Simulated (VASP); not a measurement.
# CoCN: response to an epitaxial strain

CoCN, R3m (no. 160), 9 atoms in the cell. PBE, relaxations at fixed in-plane lattice; PAW potentials Co, N, C (PBE set).

## Input

INCAR.step1:
```
SYSTEM = CoCN
PREC = Accurate ; ENCUT = 550
EDIFF = 1E-7 ; ISMEAR = 1
SIGMA = 0.1 ; LREAL = .FALSE.
LASPH = .TRUE. ; NELM = 100
ALGO = Normal ; LWAVE = .FALSE.
LCHARG = .FALSE. ; ISPIN = 2
MAGMOM = 2 2 2 0 0 0 0 0 0 ; LMAXMIX = 4
IBRION = 2 ; NSW = 40
ISIF = 3 ; EDIFFG = -0.01
POTIM = 0.5 ; KPAR = 8
```

INCAR.step2, as INCAR.step1 but for:
```
+ LATTICE_CONSTRAINTS = .FALSE. .FALSE. .TRUE.
```

KPOINTS:
```
k-points
0
Gamma
  11 11 3
```

POSCAR.step1:
```
CoCN
1.0
    2.8039764600      0.0000000000      0.0000000000
   -1.4019882300      2.4283148500      0.0000000000
    0.0000000000      0.0000000000     10.8211134000
Co N C
3 3 3
Direct
    0.6666666700      0.3333333300      0.3308283300
    0.3333333300      0.6666666700      0.6641616700
    0.0000000000      0.0000000000      0.9974950000
    0.3333333300      0.6666666700      0.1048326700
    0.0000000000      0.0000000000      0.4381660000
    0.6666666700      0.3333333300      0.7714993300
    0.3333333300      0.6666666700      0.2217890000
    0.0000000000      0.0000000000      0.5551223300
    0.6666666700      0.3333333300      0.8884556600
```

POSCAR.step2:
```
CoCN
1.0
    2.7999069115      0.0000000000      0.0000000000
   -1.3999534558      2.4247905176      0.0000000000
    0.0000000000      0.0000000000     10.8049551130
Co N C
3 3 3
Direct
    0.6666666700      0.3333333300      0.3308246525
    0.3333333300      0.6666666700      0.6641579925
    0.0000000000      0.0000000000      0.9974913225
    0.3333333300      0.6666666700      0.1047488782
    0.0000000000      0.0000000000      0.4380822082
    0.6666666700      0.3333333300      0.7714155382
    0.3333333300      0.6666666700      0.2218764693
    1.0000000000      1.0000000000      0.5552097993
    0.6666666700      0.3333333300      0.8885431293
```

POSCAR.step3:
```
CoCN
1.0
    2.7439087733      0.0000000000      0.0000000000
   -1.3719543867      2.3762947073      0.0000000000
    0.0000000000      0.0000000000     10.8049551130
Co N C
3 3 3
Direct
    0.6666666700      0.3333333300      0.3308246525
    0.3333333300      0.6666666700      0.6641579925
    0.0000000000      0.0000000000      0.9974913225
    0.3333333300      0.6666666700      0.1047488782
    0.0000000000      0.0000000000      0.4380822082
    0.6666666700      0.3333333300      0.7714155382
    0.3333333300      0.6666666700      0.2218764693
    1.0000000000      1.0000000000      0.5552097993
    0.6666666700      0.3333333300      0.8885431293
```

POSCAR.step4:
```
CoCN
1.0
    2.7719078424      0.0000000000      0.0000000000
   -1.3859539212      2.4005426125      0.0000000000
    0.0000000000      0.0000000000     10.8049551130
Co N C
3 3 3
Direct
    0.6666666700      0.3333333300      0.3308246525
    0.3333333300      0.6666666700      0.6641579925
    0.0000000000      0.0000000000      0.9974913225
    0.3333333300      0.6666666700      0.1047488782
    0.0000000000      0.0000000000      0.4380822082
    0.6666666700      0.3333333300      0.7714155382
    0.3333333300      0.6666666700      0.2218764693
    1.0000000000      1.0000000000      0.5552097993
    0.6666666700      0.3333333300      0.8885431293
```

POSCAR.step5:
```
CoCN
1.0
    2.8279059806      0.0000000000      0.0000000000
   -1.4139529903      2.4490384228      0.0000000000
    0.0000000000      0.0000000000     10.8049551130
Co N C
3 3 3
Direct
    0.6666666700      0.3333333300      0.3308246525
    0.3333333300      0.6666666700      0.6641579925
    0.0000000000      0.0000000000      0.9974913225
    0.3333333300      0.6666666700      0.1047488782
    0.0000000000      0.0000000000      0.4380822082
    0.6666666700      0.3333333300      0.7714155382
    0.3333333300      0.6666666700      0.2218764693
    1.0000000000      1.0000000000      0.5552097993
    0.6666666700      0.3333333300      0.8885431293
```

POSCAR.step6:
```
CoCN
1.0
    2.8559050498      0.0000000000      0.0000000000
   -1.4279525249      2.4732863280      0.0000000000
    0.0000000000      0.0000000000     10.8049551130
Co N C
3 3 3
Direct
    0.6666666700      0.3333333300      0.3308246525
    0.3333333300      0.6666666700      0.6641579925
    0.0000000000      0.0000000000      0.9974913225
    0.3333333300      0.6666666700      0.1047488782
    0.0000000000      0.0000000000      0.4380822082
    0.6666666700      0.3333333300      0.7714155382
    0.3333333300      0.6666666700      0.2218764693
    1.0000000000      1.0000000000      0.5552097993
    0.6666666700      0.3333333300      0.8885431293
```

Commands (each step's output is kept before the next begins):
```
cat potpaw_PBE.64/Co/POTCAR potpaw_PBE.64/N/POTCAR potpaw_PBE.64/C/POTCAR > POTCAR
cp INCAR.step1 INCAR
cp POSCAR.step1 POSCAR
mpirun -np 8 vasp_std > vasp.out
# POSCAR: the relaxed cell with a and b scaled by 1
cp INCAR.step2 INCAR
cp POSCAR.step2 POSCAR
mpirun -np 8 vasp_std > vasp.out
# POSCAR: the relaxed cell with a and b scaled by 0.98
cp POSCAR.step3 POSCAR
mpirun -np 8 vasp_std > vasp.out
# POSCAR: the relaxed cell with a and b scaled by 0.99
cp POSCAR.step4 POSCAR
mpirun -np 8 vasp_std > vasp.out
# POSCAR: the relaxed cell with a and b scaled by 1.01
cp POSCAR.step5 POSCAR
mpirun -np 8 vasp_std > vasp.out
# POSCAR: the relaxed cell with a and b scaled by 1.02
cp POSCAR.step6 POSCAR
mpirun -np 8 vasp_std > vasp.out
```

## Result

- d ln c / d ln a, c relaxed at each in-plane lattice: -0.52
- Biaxial modulus (GPa): 367

Cells held at set in-plane strains, c relaxed:

| In-plane strain (%) | c (Å) | In-plane stress (GPa, compression positive) | Energy (meV/atom) |
|---|---|---|---|
| -2.0 | 10.9197 | 7.99 | 8.0 |
| -1.0 | 10.8638 | 3.77 | 2.0 |
| 0.0 | 10.8050 | -0.05 | 0.0 |
| 1.0 | 10.7489 | -3.52 | 1.7 |
| 2.0 | 10.6959 | -6.72 | 6.8 |

Limits: a metal's c can move with the k mesh, which wasn't varied here.

VASP 6.6.1 took 1707 s on 8 cores (Intel Xeon Platinum 8375C @ 2.90GHz (Ice Lake)), a shared host.
